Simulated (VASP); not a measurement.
# CsMgF3 (Pm-3m) in VASP: further runs

One crystal, CsMgF3, is run at these levels: PBEsol, BLYP; tasks: single point.

All numbers are computed with VASP 6.6.1; they aren't measurements. Logs are shortened: lines on timing, memory, paths and dates and some standing lists are left out, and cuts for length are marked.

**1. The structure**

The structure is cubic, space group Pm-3m (No. 221). Conventional cell: a = 4.252 Å, b = 4.252 Å, c = 4.252 Å, α = 90.00°, β = 90.00°, γ = 90.00°. Cs (site symmetry m-3m) has 12 F at 3.01 Å as nearest neighbours. Around Mg (site symmetry m-3m) lie 6 F at 2.13 Å. F (site symmetry 4/mmm) has 2 Mg at 2.13 Å as nearest neighbours.

The cell comes from a database or a generator and needn't be the stable form of this composition.

**2. Single point, PBEsol**

INCAR reads:

```
SYSTEM = CsMgF3
ALGO = Normal ; EDIFF = 1E-6
ENCUT = 520 ; GGA = PS
ISIF = 2 ; ISMEAR = 0
LASPH = .TRUE. ; LCHARG = .TRUE.
LELF = .TRUE. ; LREAL = .FALSE.
LVHAR = .TRUE. ; LWAVE = .FALSE.
NBANDS = 24 ; NELM = 100
PREC = Accurate ; SIGMA = 0.01
```

KPOINTS reads:

```
k-points
0
G
  4 4 4
  0 0 0
```

POSCAR reads:

```
CsMgF3
1.0
    4.2523070000      0.0000000000      0.0000000000
    0.0000000000      4.2523070000      0.0000000000
    0.0000000000      0.0000000000      4.2523070000
Cs Mg F
1 1 3
Direct
    0.0000000000      0.0000000000      0.0000000000
    0.5000000000      0.5000000000      0.5000000000
    0.0000000000      0.5000000000      0.5000000000
    0.5000000000      0.0000000000      0.5000000000
    0.5000000000      0.5000000000      0.0000000000
```

Potentials or basis: VASP PAW PBE potentials, release 64 (Cs_sv, Mg, F).

Started as:

```bash
cat potpaw_PBE.64/Cs_sv/POTCAR potpaw_PBE.64/Mg/POTCAR potpaw_PBE.64/F/POTCAR > POTCAR
mpirun -np 1 vasp_std > vasp.out
```

OUTCAR:

```text
SYSTEM = CsMgF3
   EDIFF = 1E-6
   ENCUT = 520
   GGA = PS
   ISIF = 2
   ISMEAR = 0
   LASPH = .TRUE.
   LREAL = .FALSE.
   NELM = 100
   PREC = Accurate

 ion  position               nearest neighbor table
   1  0.000  0.000  0.000-
   2  0.500  0.500  0.500-   3 2.13   4 2.13   5 2.13   5 2.13   4 2.13   3 2.13
   3  0.000  0.500  0.500-   2 2.13   2 2.13
   4  0.500  0.000  0.500-   2 2.13   2 2.13
   5  0.500  0.500  0.000-   2 2.13   2 2.13

  LATTYP: Found a simple cubic cell.
 ALAT       =     4.2523070000

  Lattice vectors:

 A1 = (   4.2523070000,   0.0000000000,   0.0000000000)
 A2 = (   0.0000000000,   4.2523070000,   0.0000000000)
 A3 = (   0.0000000000,   0.0000000000,   4.2523070000)

Analysis of symmetry for initial positions (statically):
=====================================================================
 Subroutine PRICEL returns:
 Original cell was already a primitive cell.

 Routine SETGRP: Setting up the symmetry group for a
 simple cubic supercell.

 Subroutine GETGRP returns: Found 48 space group operations
[... 9 lines left out ...]

 Routine SETGRP: Setting up the symmetry group for a
 simple cubic supercell.

 Subroutine GETGRP returns: Found 48 space group operations
[... 11 lines left out ...]
                                     Primitive cell

  volume of cell :      76.8907

  direct lattice vectors                    reciprocal lattice vectors
     4.252307000  0.000000000  0.000000000     0.235166464  0.000000000  0.000000000
     0.000000000  4.252307000  0.000000000     0.000000000  0.235166464  0.000000000
     0.000000000  0.000000000  4.252307000     0.000000000  0.000000000  0.235166464

  length of vectors
     4.252307000  4.252307000  4.252307000     0.235166464  0.235166464  0.235166464

  position of ions in fractional coordinates (direct lattice)
     0.000000000  0.000000000  0.000000000
     0.500000000  0.500000000  0.500000000
     0.000000000  0.500000000  0.500000000
     0.500000000  0.000000000  0.500000000
     0.500000000  0.500000000  0.000000000

  ion indices of the primitive-cell ions
   primitive index   ion index
                 1           1
                 2           2
                 3           3
                 4           4
                 5           5

----------------------------------------------------------------------------------------

 KPOINTS: k-points

Automatic generation of k-mesh.
 Grid dimensions read from file:
 generate k-points for:    4    4    4

 Generating k-lattice:

  Cartesian coordinates                     Fractional coordinates (reciprocal lattice)
     0.058791616  0.000000000  0.000000000     0.250000000  0.000000000  0.000000000
     0.000000000  0.058791616  0.000000000     0.000000000  0.250000000  0.000000000
     0.000000000  0.000000000  0.058791616     0.000000000  0.000000000  0.250000000

  Length of vectors
     0.058791616  0.058791616  0.058791616

  Shift w.r.t. Gamma in fractional coordinates (k-lattice)
     0.000000000  0.000000000  0.000000000

 Subroutine IBZKPT returns following result:
 ===========================================

 Found     10 irreducible k-points:

 Following reciprocal coordinates:
            Coordinates               Weight
  0.000000  0.000000  0.000000      1.000000
  0.250000  0.000000  0.000000      6.000000
  0.500000  0.000000  0.000000      3.000000
  0.250000  0.250000  0.000000     12.000000
  0.500000  0.250000  0.000000     12.000000
  0.500000  0.500000  0.000000      3.000000
  0.250000  0.250000  0.250000      8.000000
  0.500000  0.250000  0.250000     12.000000
  0.500000  0.500000  0.250000      6.000000
  0.500000  0.500000  0.500000      1.000000
   k-points           NKPTS =     10   k-points in BZ     NKDIM =     10   number of bands    NBANDS=     24
   number of dos      NEDOS =    301   number of ions     NIONS =      5
   total plane-waves  NPLWV =  32768
   dimension x,y,z NGX =    32 NGY =   32 NGZ =   32
   dimension x,y,z NGXF=    64 NGYF=   64 NGZF=   64
   ions per type =               1   1   3
   NGX,Y,Z   is equivalent  to a cutoff of  12.51, 12.51, 12.51 a.u.
   NGXF,Y,Z  is equivalent  to a cutoff of  25.02, 25.02, 25.02 a.u.
 SYSTEM =  CsMgF3
   PREC   = accura    normal or accurate (medium, high low for compatibility)
   ISTART =      0    job   : 0-new  1-cont  2-samecut
   ICHARG =      2    charge: 1-file 2-atom 10-const
   ISPIN  =      1    spin polarized calculation?
   LNONCOLLINEAR =      F non collinear calculations
   LSORBIT =      F    spin-orbit coupling
   LASPH  =      T    aspherical Exc in radial PAW
   ENCUT  =  520.0 eV  38.22 Ry    6.18 a.u.   7.91  7.91  7.91*2*pi/ulx,y,z
   NELM   =    100;   NELMIN=  2; NELMDL= -5     # of ELM steps
   EDIFF  = 0.1E-05   stopping-criterion for ELM
   LREAL  =      F    real-space projection
   EDIFFG = 0.1E-04   stopping-criterion for IOM
   NSW    =      0    number of steps for IOM
   IBRION =     -1    ionic relax: 0-MD 1-quasi-New 2-CG
   NFREE  =      0    steps in history (QN), initial steepest desc. (CG)
   ISIF   =      2    stress and relaxation
   ISYM   =      2    0-nonsym 1-usesym 2-fastsym
   POTIM  = 0.5000    time-step for ionic-motion
   TEBEG  =    0.0;   TEEND  =   0.0 temperature during run
   PSTRESS=    0.0 pullay stress
   NELECT =      32.0000    total number of electrons
   NUPDOWN=      -1.0000    fix difference up-down
   EMIN   =  10.00;   EMAX   =-10.00  energy-range for DOS
   EFERMI =   0.00;   METHOD = LEGACY
   ISMEAR =     0;   SIGMA  =   0.01  broadening in eV -4-tet -1-fermi 0-gaus
   EFERMI_NEDOS =   21; number of points for ismear=-14 and -15
   IALGO  =     38    algorithm
   IMIX   =      4    mixing-type and parameters
     AMIX     =   0.40;   BMIX     =  1.00
     AMIX_MAG =   1.60;   BMIX_MAG =  1.00
  volume/ion in A,a.u.               =      15.38       103.78
  Fermi-wavevector in a.u.,A,eV,Ry     =   1.222269  2.309754 20.326316  1.493942
  Thomas-Fermi vector in A             =   2.357422
   LORBIT       =      0    0 simple, 1 ext, 2 COOP (PROOUT), +10 PAW based schemes
   GGA     = PS    functional components
   LHFCALC =     F    Hartree Fock is set to
   AEXX    =    0.0000 exact exchange contribution
   IVDW    =     0    specifies the selected vdW correction
   LEPSILON=     F    determine dielectric tensor
   LRPA    =     F    only Hartree local field effects (RPA)
 non-spin polarized calculation
 Gauss-broadening in eV      SIGMA  =   0.01
  energy-cutoff  :      520.00
  volume of cell :       76.89
 maximum number of plane-waves:      2103
 NGX is ok and might be reduce to    32
   NGX = 15   NGY = 15   NGZ = 15

 number of electron      31.9999959 magnetization

 Free energy of the ion-electron system (eV)
  ---------------------------------------------------
  ext. energy  EPLUGINS =         0.00000000
  ---------------------------------------------------
  free energy    TOTEN  =       -24.56886998 eV

  energy without entropy =      -24.56886998  energy(sigma->0) =      -24.56886998

 E-fermi :  -1.1745     XC(G=0):  -9.8951

 val. band max:       -1.2479892240   @ k =   0.0000   0.0000   0.0000
 cond. band min:       5.2592278562   @ k =   0.0000   0.0000   0.0000
 fundamental gap:      6.5072170801
 Fermi energy:        -1.1744641124

 k-point     1 :       0.0000    0.0000    0.0000
  band No.  band energies     occupation
      1     -21.0996      2.00000
      2     -20.5003      2.00000
      3     -20.5003      2.00000
      4     -17.8998      2.00000
      5      -5.4245      2.00000
      6      -5.4245      2.00000
[... 16 lines left out ...]
     23      11.6119      0.00000
     24      13.8817      0.00000

 k-point     2 :       0.2500    0.0000    0.0000
  band No.  band energies     occupation
      1     -20.9995      2.00000
      2     -20.5601      2.00000
      3     -20.4968      2.00000
      4     -17.9452      2.00000
      5      -5.3269      2.00000
      6      -5.2252      2.00000
[... 16 lines left out ...]
     23      11.3372      0.00000
     24      14.2757      0.00000

 k-point     3 :       0.5000    0.0000    0.0000
  band No.  band energies     occupation
      1     -20.8298      2.00000
      2     -20.6917      2.00000
      3     -20.4947      2.00000
      4     -17.9908      2.00000
      5      -5.2092      2.00000
      6      -4.9602      2.00000
[... 16 lines left out ...]
     23      12.9000      0.00000
     24      13.4208      0.00000

 k-point     4 :       0.2500    0.2500    0.0000
  band No.  band energies     occupation
      1     -20.9157      2.00000
      2     -20.5705      2.00000
      3     -20.5301      2.00000
      4     -17.9759      2.00000
      5      -5.4729      2.00000
      6      -5.1390      2.00000
[... 16 lines left out ...]
     23      11.6860      0.00000
     24      12.7482      0.00000

 k-point     5 :       0.5000    0.2500    0.0000
  band No.  band energies     occupation
      1     -20.7735      2.00000
      2     -20.6659      2.00000
      3     -20.5360      2.00000
      4     -18.0069      2.00000
      5      -5.4117      2.00000
      6      -5.3066      2.00000
[... 16 lines left out ...]
     23      12.5660      0.00000
     24      13.0928      0.00000

 k-point     6 :       0.5000    0.5000    0.0000
  band No.  band energies     occupation
      1     -20.6553      2.00000
      2     -20.6398      2.00000
      3     -20.6398      2.00000
      4     -18.0235      2.00000
      5      -5.5903      2.00000
      6      -5.5903      2.00000
[... 16 lines left out ...]
     23      12.5781      0.00000
     24      12.6200      0.00000

 k-point     7 :       0.2500    0.2500    0.2500
  band No.  band energies     occupation
      1     -20.8468      2.00000
      2     -20.5663      2.00000
      3     -20.5663      2.00000
      4     -17.9873      2.00000
      5      -5.5260      2.00000
      6      -5.5260      2.00000
[... 16 lines left out ...]
     23      12.0363      0.00000
     24      12.9258      0.00000

 k-point     8 :       0.5000    0.2500    0.2500
  band No.  band energies     occupation
      1     -20.7305      2.00000
      2     -20.6500      2.00000
      3     -20.5622      2.00000
      4     -17.9989      2.00000
      5      -5.6419      2.00000
      6      -5.5814      2.00000
[... 16 lines left out ...]
     23      12.2709      0.00000
     24      13.0570      0.00000

 k-point     9 :       0.5000    0.5000    0.2500
  band No.  band energies     occupation
      1     -20.6414      2.00000
      2     -20.6336      2.00000
      3     -20.6336      2.00000
      4     -17.9909      2.00000
      5      -5.8388      2.00000
      6      -5.8388      2.00000
[... 16 lines left out ...]
     23      13.0502      0.00000
     24      13.0502      0.00000

 k-point    10 :       0.5000    0.5000    0.5000
  band No.  band energies     occupation
      1     -20.6273      2.00000
      2     -20.6273      2.00000
      3     -20.6273      2.00000
      4     -17.9577      2.00000
      5      -6.0487      2.00000
      6      -6.0487      2.00000
[... 16 lines left out ...]
     23      14.0916      0.00000
     24      14.0916      0.00000

------------------------ aborting loop because EDIFF is reached ----------------------------------------

  FORCE on cell =-STRESS in cart. coord.  units (eV):
  Direction    XX          YY          ZZ          XY          YZ          ZX
  --------------------------------------------------------------------------------------
  -------------------------------------------------------------------------------------
  Total       -1.6677607     -1.6677607     -1.6677607      0.0000000      0.0000000      0.0000000
  in kB      -34.7512532    -34.7512532    -34.7512532      0.0000000      0.0000000      0.0000000
  external PRESSURE =     -34.7512532 kB  Pullay stress =       0.0000000 kB

 VOLUME and BASIS-vectors are now :
 -----------------------------------------------------------------------------
  energy-cutoff  :      520.00
  volume of cell :       76.89
      direct lattice vectors                 reciprocal lattice vectors
     4.252307000  0.000000000  0.000000000     0.235166464  0.000000000  0.000000000
     0.000000000  4.252307000  0.000000000     0.000000000  0.235166464  0.000000000
     0.000000000  0.000000000  4.252307000     0.000000000  0.000000000  0.235166464

 POSITION                                       TOTAL-FORCE (eV/Angst)
 -----------------------------------------------------------------------------------
      0.00000      0.00000      0.00000         0.000000      0.000000      0.000000
      2.12615      2.12615      2.12615         0.000000      0.000000      0.000000
      0.00000      2.12615      2.12615         0.000000      0.000000      0.000000
      2.12615      0.00000      2.12615         0.000000      0.000000      0.000000
      2.12615      2.12615      0.00000         0.000000      0.000000      0.000000
 -----------------------------------------------------------------------------------
    total drift:                                0.000000     -0.000000     -0.000000

  FREE ENERGIE OF THE ION-ELECTRON SYSTEM (eV)
  ---------------------------------------------------
  free  energy   TOTEN  =       -24.5688699795 eV

  energy  without entropy=      -24.5688699795  energy(sigma->0) =      -24.56886998
```

Wall time 26 s (1 thread of Intel Xeon 8259CL, shared host); peak memory 0.18 GiB.

What came out:

* Free energy: -24.5689 eV
* Pressure: -3.5 GPa
* Band gap on the k mesh: 6.51 eV, direct

Caveat: the PAW data sets were made with another functional, which shifts forces and pressure a little; spin-orbit coupling is left out, which moves the levels of the heavy elements. A hybrid or GW would open this gap; PBEsol tends to underestimate it.

**3. Single point, BLYP**

INCAR reads:

```
PREC     = Accurate       # precision mode
ENCUT    = 520            # plane-wave cutoff, eV
EDIFF    = 1E-6           # SCF threshold, eV
ISMEAR   = 0              # smearing method
SIGMA    = 0.01           # smearing width, eV
LREAL    = F              # projectors in reciprocal space
LASPH    = T              # aspherical terms in the spheres
NELM     = 80             # most SCF steps
ALGO     = Normal         # electronic algorithm
ISIF     = 2              # what is computed and relaxed
LWAVE    = F              # write WAVECAR
LCHARG   = F              # write CHGCAR
GGA      = B5             # functional
ALDAX    = 1.0          
AGGAX    = 1.0          
AGGAC    = 1.0          
ALDAC    = 0.0          
NBANDS   = 24             # bands
```

KPOINTS reads:

```
regular mesh
0
Gamma
  4 4 4
```

POSCAR is that of step 2.

Potentials or basis: VASP PAW PBE potentials, release 64 (Cs_sv, Mg, F).

Started as:

```bash
cat potpaw_PBE.64/Cs_sv/POTCAR potpaw_PBE.64/Mg/POTCAR potpaw_PBE.64/F/POTCAR > POTCAR
mpirun -np 1 vasp_std > vasp.out
```

OUTCAR:

```text
PREC = Accurate
   ENCUT = 520
   EDIFF = 1E-6
   ISMEAR = 0
   LREAL = F
   LASPH = T
   NELM = 80
   ISIF = 2
   GGA = B5

 ion  position               nearest neighbor table
   1  0.000  0.000  0.000-
   2  0.500  0.500  0.500-   3 2.13   4 2.13   5 2.13   5 2.13   4 2.13   3 2.13
   3  0.000  0.500  0.500-   2 2.13   2 2.13
   4  0.500  0.000  0.500-   2 2.13   2 2.13
   5  0.500  0.500  0.000-   2 2.13   2 2.13
[... 457 lines left out ...]
  Direction    XX          YY          ZZ          XY          YZ          ZX
  --------------------------------------------------------------------------------------
  -------------------------------------------------------------------------------------
  Total        0.7749307      0.7749307      0.7749307     -0.0000000     -0.0000000      0.0000000
  in kB       16.1472896     16.1472896     16.1472896     -0.0000000     -0.0000000      0.0000000
  external PRESSURE =      16.1472896 kB  Pullay stress =       0.0000000 kB

 VOLUME and BASIS-vectors are now :
 -----------------------------------------------------------------------------
  energy-cutoff  :      520.00
  volume of cell :       76.89
      direct lattice vectors                 reciprocal lattice vectors
     4.252307000  0.000000000  0.000000000     0.235166464  0.000000000  0.000000000
     0.000000000  4.252307000  0.000000000     0.000000000  0.235166464  0.000000000
     0.000000000  0.000000000  4.252307000     0.000000000  0.000000000  0.235166464

 POSITION                                       TOTAL-FORCE (eV/Angst)
 -----------------------------------------------------------------------------------
      0.00000      0.00000      0.00000         0.000000      0.000000      0.000000
      2.12615      2.12615      2.12615         0.000000      0.000000      0.000000
      0.00000      2.12615      2.12615         0.000000      0.000000      0.000000
      2.12615      0.00000      2.12615         0.000000      0.000000      0.000000
      2.12615      2.12615      0.00000         0.000000      0.000000      0.000000
 -----------------------------------------------------------------------------------
    total drift:                                0.000000     -0.000000     -0.000000

  FREE ENERGIE OF THE ION-ELECTRON SYSTEM (eV)
  ---------------------------------------------------
  free  energy   TOTEN  =       -22.9395276805 eV

  energy  without entropy=      -22.9395276805  energy(sigma->0) =      -22.93952768
```

OSZICAR:

```text
N       E                     dE             d eps       ncg     rms          rms(c)
DAV:   1     0.192795199894E+03    0.19280E+03   -0.16979E+04   480   0.124E+03
DAV:   2    -0.148400599205E+02   -0.20764E+03   -0.19384E+03   680   0.275E+02
DAV:   3    -0.257460181574E+02   -0.10906E+02   -0.10855E+02   608   0.615E+01
DAV:   4    -0.258105830720E+02   -0.64565E-01   -0.64562E-01   520   0.552E+00
DAV:   5    -0.258109392853E+02   -0.35621E-03   -0.35621E-03   616   0.401E-01    0.972E+00
DAV:   6    -0.229637689053E+02    0.28472E+01   -0.90922E+00   552   0.259E+01    0.285E+00
DAV:   7    -0.229755149355E+02   -0.11746E-01   -0.78969E-01   480   0.466E+00    0.196E+00
DAV:   8    -0.229439352030E+02    0.31580E-01   -0.11546E-01   536   0.297E+00    0.442E-01
DAV:   9    -0.229391264772E+02    0.48087E-02   -0.18694E-02   584   0.103E+00    0.986E-02
DAV:  10    -0.229395335387E+02   -0.40706E-03   -0.15936E-03   496   0.273E-01    0.243E-02
DAV:  11    -0.229395274535E+02    0.60852E-05   -0.69925E-05   600   0.571E-02    0.599E-03
DAV:  12    -0.229395276805E+02   -0.22701E-06   -0.55921E-06   600   0.203E-02
   1 F= -.22939528E+02 E0= -.22939528E+02  d E =-.102940E-14
```

Run time: 47 s. Hardware: 1 thread of Intel Xeon 8259CL, shared host; peak memory 0.18 GiB.

What came out:

* Free energy: -22.9395 eV
* Pressure: 1.6 GPa
* Band gap on the k mesh: 6.82 eV, direct

Levels at points of the mesh, in eV from the valence-band top:
```
           k point  band 14  band 15  band 16  band 17  band 18  band 19
(0.00, 0.00, 0.00)     0.00     0.00     0.00     6.82     8.83     8.83
(0.50, 0.00, 0.00)    -0.63    -0.41    -0.41     9.43     9.67     9.90
(0.50, 0.50, 0.00)    -0.21    -0.18    -0.18     9.19    10.80    12.00
(0.50, 0.50, 0.50)    -0.17    -0.17    -0.17     9.05     9.05     9.05
```

Caveat: the PAW data sets were made with another functional, which shifts forces and pressure a little; spin-orbit coupling is left out, which moves the levels of the heavy elements.
